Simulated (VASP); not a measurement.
# P2W: zone-centre modes, functional by functional, part 3 of 3

How much do the zone-centre frequencies of P2W depend on the functional? The starting structure is a measured crystal structure from the Crystallography Open Database.

VASP 6.6.1.

Results so far: LDA B2 (5) 543.9 cm⁻¹; LDA at the measured cell B2 (5) 526.7 cm⁻¹.

## (4) Modes with PBEsol

Level of this step: PBEsol; plane waves and PAW (W, P) (VASP).

PBEsol restores the gradient expansion of exchange and is tuned for the cells of solids. The cell comes from a relaxation at this level, not shown (86.76 Å³).

Input file INCAR:

```
SYSTEM = P2W
PREC = Accurate
ENCUT = 450
EDIFF = 1E-08
NELM = 100
ISMEAR = 1
SIGMA = 0.15
LREAL = .FALSE.
ALGO = Normal
GGA = PS
NBANDS = 22
LORBIT = 11
LWAVE = .FALSE.
LCHARG = .FALSE.
KPAR = 4
IBRION = 8
ISIF = 2
```

Input file POSCAR:

```
P2W
1.0
    1.5733448592     -5.5666665980      0.0000000000
    1.5733448592      5.5666665980      0.0000000000
    0.0000000000      0.0000000000      4.9531383252
W P
2 4
Direct
    0.0931020088      0.9068979912      0.5004054523
    0.9068979912      0.0931020088      0.0004054523
    0.2969586998      0.7030413002      0.2995140479
    0.7030413002      0.2969586998      0.7995140479
    0.4297939683      0.5702060317      0.6170804999
    0.5702060317      0.4297939683      0.1170804999
```

Input file KPOINTS:

```
Automatic mesh
0
Gamma
12 12 8
0 0 0
```

The projector-augmented-wave data sets are W and P (PBE family, release 64).

Command:

```bash
mpirun -np 4 vasp_std
```

Output:

```text
[banner, memory and clock lines left out]
running    4 mpi-ranks, on    1 nodes
[...]
|                                                                             |
|               ----> ADVICE to this user running VASP <----                  |
|                                                                             |
|     You enforced a specific xc type in the INCAR file but a different       |
|     [... a line on the potential file left out ...]
|     I HOPE YOU KNOW WHAT YOU ARE DOING!                                     |
|                                                                             |

 LDA part: xc-table for (Slater+PW92), standard interpolation
 POSCAR, INCAR and KPOINTS ok, starting setup
[...]
entering main loop
       N       E                     dE             d eps       ncg     rms          rms(c)
DAV:   1     0.101732132976E+03    0.10173E+03   -0.12849E+04  9460   0.115E+03
DAV:   2    -0.459675497714E+02   -0.14770E+03   -0.13869E+03 12086   0.250E+02
[...]
RMM:  10    -0.573339148178E-01   -0.33055E-06    0.71937E-08 26130   0.190E-04    0.417E-05
RMM:  11    -0.573338968148E-01    0.18003E-07    0.56896E-08 27059   0.681E-05    0.150E-05
RMM:  12    -0.573338901650E-01    0.66498E-08   -0.31345E-08 27421   0.355E-05    0.377E-06
 first order change of Fermi-energy   0.37062E+00
 force on displaced ion       5 direction 2 :   0.000 -18.861   3.334
 Linear response progress:
  Degree of freedom:   9/  9
       N       E                     dE             d eps       ncg     rms          rms(c)
RMM:   1    -0.651830087325E-01   -0.65183E-01    0.81264E-03 37307   0.148E+00
RMM:   2    -0.557959598442E-01    0.93870E-02   -0.50977E-03 23109   0.414E-01    0.258E-01
RMM:   3    -0.558009374970E-01   -0.49777E-05   -0.11084E-03 23801   0.145E-01    0.204E-01
RMM:   4    -0.558179320199E-01   -0.16995E-04   -0.15149E-04 23822   0.570E-02    0.110E-01
[...]
RMM:  11    -0.559102791775E-01    0.23642E-07    0.31849E-08 27194   0.729E-05    0.179E-05
RMM:  12    -0.559102925530E-01   -0.13376E-07   -0.10936E-07 27324   0.350E-05    0.491E-06
RMM:  13    -0.559102938463E-01   -0.12933E-08   -0.30087E-08 28414   0.256E-05    0.148E-06
 first order change of Fermi-energy   0.20920E+00
 force on displaced ion       5 direction 3 :   0.000   3.333 -18.731
 Linear response finished
```

The job ended after 23 min (4 MPI ranks of Intel Xeon 6975P-C (Granite Rapids), shared host; peak memory 6.8 GiB; 1.5 h of CPU time).

From OUTCAR (step 4):

```text
  Total       -0.0060626     -0.0017088     -0.0040825      0.0000000      0.0000000      0.0000000
  in kB       -0.1119539     -0.0315551     -0.0753890      0.0000000      0.0000000      0.0000000
  external PRESSURE =      -0.0729660 kB  Pullay stress =       0.0000000 kB

 POSITION                                       TOTAL-FORCE (eV/Angst)
 -----------------------------------------------------------------------------------
      1.57334      4.53013      2.47858         0.000000     -0.001338     -0.000768
      1.57334     -4.53013      0.00201         0.000000      0.001338     -0.000768
      1.57334      2.26053      1.48353         0.000000     -0.001088      0.000700
      1.57334     -2.26053      3.96010         0.000000      0.001088      0.000700
      1.57334      0.78163      3.05649         0.000000      0.001842      0.000067
      1.57334     -0.78163      0.57992         0.000000     -0.001842      0.000067
 -----------------------------------------------------------------------------------
    total drift:                               -0.000000      0.000000      0.000364

[... 1 part as in an earlier step ...]

[... 1 further part left out ...]
```

With PBEsol the compared modes are at the top B2 (5) 540.6, A1 (5) 511.3 cm⁻¹, at the bottom B2 (1) 171.8, A2 (1) 165.1 cm⁻¹, with 9 more of the listed ones between; the largest shift among the levels compared is -4.5 cm⁻¹, in B2 (4), from LDA.

## (5) Modes with PBE

PBE, the usual starting point, adds the gradient of the density. The cell comes from a relaxation at this level, not shown (89.10 Å³).

Edit INCAR of step 4 so:

```diff
@@ -9,3 +9,3 @@
 ALGO = Normal
-GGA = PS
+GGA = PE
 NBANDS = 22
```

Input file POSCAR:

```
P2W
1.0
    1.5904678163     -5.6024857399      0.0000000000
    1.5904678163      5.6024857399      0.0000000000
    0.0000000000      0.0000000000      4.9999309922
W P
2 4
Direct
    0.0932494642      0.9067505358      0.4998603397
    0.9067505358      0.0932494642      0.9998603397
    0.2981986208      0.7018013792      0.3001433358
    0.7018013792      0.2981986208      0.8001433358
    0.4302668595      0.5697331405      0.6169963245
    0.5697331405      0.4302668595      0.1169963245
```

KPOINTS is that of step 4.

Command:

```bash
mpirun -np 4 vasp_std
```

Output:

```text
[banner, memory and clock lines left out]
running    4 mpi-ranks, on    1 nodes
[...]
LDA part: xc-table for (Slater+PW92), standard interpolation
 POSCAR, INCAR and KPOINTS ok, starting setup
[...]
entering main loop
       N       E                     dE             d eps       ncg     rms          rms(c)
DAV:   1     0.104095195735E+03    0.10410E+03   -0.12758E+04  9460   0.115E+03
DAV:   2    -0.422560588121E+02   -0.14635E+03   -0.13763E+03 12098   0.247E+02
DAV:   3    -0.516947620700E+02   -0.94387E+01   -0.90659E+01 13132   0.551E+01
DAV:   4    -0.519137435291E+02   -0.21898E+00   -0.21732E+00 12906   0.895E+00
[...]
DAV:  16    -0.499210199085E+02    0.64030E-07   -0.23538E-08  9082   0.884E-04    0.509E-04
DAV:  17    -0.499210199389E+02   -0.30411E-07   -0.42028E-09  7826   0.430E-04    0.169E-04
DAV:  18    -0.499210199303E+02    0.85761E-08   -0.15092E-09  7568   0.231E-04
   1 F= -.49921020E+02 E0= -.49921026E+02  d E =0.184685E-04
 Linear response reoptimize wavefunctions to high precision
[...]
RMM:  10    -0.572342916312E-01   -0.47016E-06    0.10767E-08 26195   0.205E-04    0.454E-05
RMM:  11    -0.572342690221E-01    0.22609E-07    0.24400E-08 26910   0.836E-05    0.188E-05
RMM:  12    -0.572342624677E-01    0.65545E-08   -0.86389E-09 27571   0.431E-05    0.424E-06
 first order change of Fermi-energy   0.34540E+00
 force on displaced ion       5 direction 2 :   0.000 -18.006   3.319
 Linear response progress:
  Degree of freedom:   9/  9
       N       E                     dE             d eps       ncg     rms          rms(c)
RMM:   1    -0.649244978247E-01   -0.64924E-01    0.88618E-03 37182   0.147E+00
RMM:   2    -0.556951789441E-01    0.92293E-02   -0.50431E-03 23100   0.411E-01    0.250E-01
RMM:   3    -0.557426061736E-01   -0.47427E-04   -0.10597E-03 23856   0.142E-01    0.194E-01
RMM:   4    -0.557746138702E-01   -0.32008E-04   -0.17978E-04 23716   0.579E-02    0.106E-01
[...]
RMM:  11    -0.558873859139E-01    0.52154E-07    0.17376E-08 27018   0.939E-05    0.218E-05
RMM:  12    -0.558874065109E-01   -0.20597E-07   -0.11468E-07 27488   0.458E-05    0.488E-06
RMM:  13    -0.558874132195E-01   -0.67086E-08   -0.42196E-08 28166   0.332E-05    0.176E-06
 first order change of Fermi-energy   0.18876E+00
 force on displaced ion       5 direction 3 :   0.000   3.319 -17.796
 Linear response finished
```

Elapsed: 24 min, on 4 MPI ranks; peak memory 6.9 GiB; 1.6 h of CPU time.

OUTCAR, selected parts (step 5):

```text
  Total       -0.0045874      0.0030571      0.0007763      0.0000000      0.0000000      0.0000000
  in kB       -0.0824857      0.0549689      0.0139580      0.0000000      0.0000000      0.0000000
  external PRESSURE =      -0.0045196 kB  Pullay stress =       0.0000000 kB

 POSITION                                       TOTAL-FORCE (eV/Angst)
 -----------------------------------------------------------------------------------
      1.59047      4.55763      2.49927         0.000000     -0.000735     -0.000224
      1.59047     -4.55763      4.99923         0.000000      0.000735     -0.000224
      1.59047      2.26118      1.50070         0.000000      0.000713      0.000097
      1.59047     -2.26118      4.00066         0.000000     -0.000713      0.000097
      1.59047      0.78136      3.08494         0.000000     -0.001133      0.000126
      1.59047     -0.78136      0.58497         0.000000      0.001133      0.000126
 -----------------------------------------------------------------------------------
    total drift:                               -0.000000      0.000000     -0.000116

[... 1 part as in an earlier step ...]

[... 1 further part left out ...]
```

With PBE the compared modes are at the top B2 (5) 529.5, A1 (5) 500.9 cm⁻¹, at the bottom B2 (1) 167.6, A2 (1) 159.3 cm⁻¹, with 9 more of the listed ones between; the largest shift among the levels compared is -17.3 cm⁻¹, in B2 (4), from LDA.

## (6) All runs side by side

```csv
run,B2 (5),A1 (5),B2 (4),A1 (4),A1 (2),A1 (1),B2 (1),A2 (1),core minutes
LDA,543.9,514.4,454.3,399.1,288.2,176.6,173.8,166.8,76.5
LDA at the measured cell,526.7,497.6,439.7,383.4,282.6,171.5,169.2,160.8,80.7
PBEsol,540.6,511.3,449.8,396.2,285.0,174.7,171.8,165.1,91.3
PBE,529.5,500.9,437.0,383.8,280.6,170.5,167.6,159.3,97.0
```

Modes are in cm⁻¹, degenerate ones as one, matched between runs by symmetry and order. A number in brackets counts the listed modes of one symmetry from the lowest. The symmetry labels come from an automatic analysis and can be wrong where levels nearly coincide. Levels within 1 cm⁻¹ of another in the first run are left out, since their labels are uncertain. Between the highest four and the lowest four, 5 more are left out. Core minutes are wall time times ranks of the run shown, on a shared host.

## (7) Results

```yaml
b2_5_lda: 543.9 cm⁻¹
a2_1_lda: 166.8 cm⁻¹
b2_5_lda_at_the_measured_cell: 526.7 cm⁻¹
a2_1_lda_at_the_measured_cell: 160.8 cm⁻¹
b2_5_pbesol: 540.6 cm⁻¹
a2_1_pbesol: 165.1 cm⁻¹
b2_5_pbe: 529.5 cm⁻¹
a2_1_pbe: 159.3 cm⁻¹
```

**Reading.** Among the runs matched mode by mode, on the cells relaxed at each level, the B2 (5) mode of P2W, the highest of the listed ones in the run with LDA, lies between 530 cm⁻¹ (PBE) and 544 cm⁻¹ (LDA). Among the runs matched mode by mode, on the cells relaxed at each level, the A2 (1) mode of P2W, the lowest of the listed ones in the run with LDA, lies between 159 cm⁻¹ (PBE) and 167 cm⁻¹ (LDA). Taking the measured cell, +2.6 % in volume, instead of the one relaxed with LDA moves B2 (5) by -17.2 cm⁻¹. These runs have no gap, or one under 0.08 eV; such runs hang more on mesh and smearing, and if the crystal is a semiconductor, they miss the splitting by its long-range field. Spin-orbit coupling is left out, which can matter with elements this heavy. The frequencies are harmonic. Further runs on this material are not shown.

[Lines on the potential files, build, host, timing and source positions are cut from VASP's logs without a mark.]

[Logs are printed without paths, hosts, clocks, repeated set-up lines and the standing remarks that a program may print on its own settings, such as how far it seeks lower states.]

[Hosts, paths, dates, database ids (printed as entryN), source tags and the programs' standing remarks are cut or masked in the printed files.]
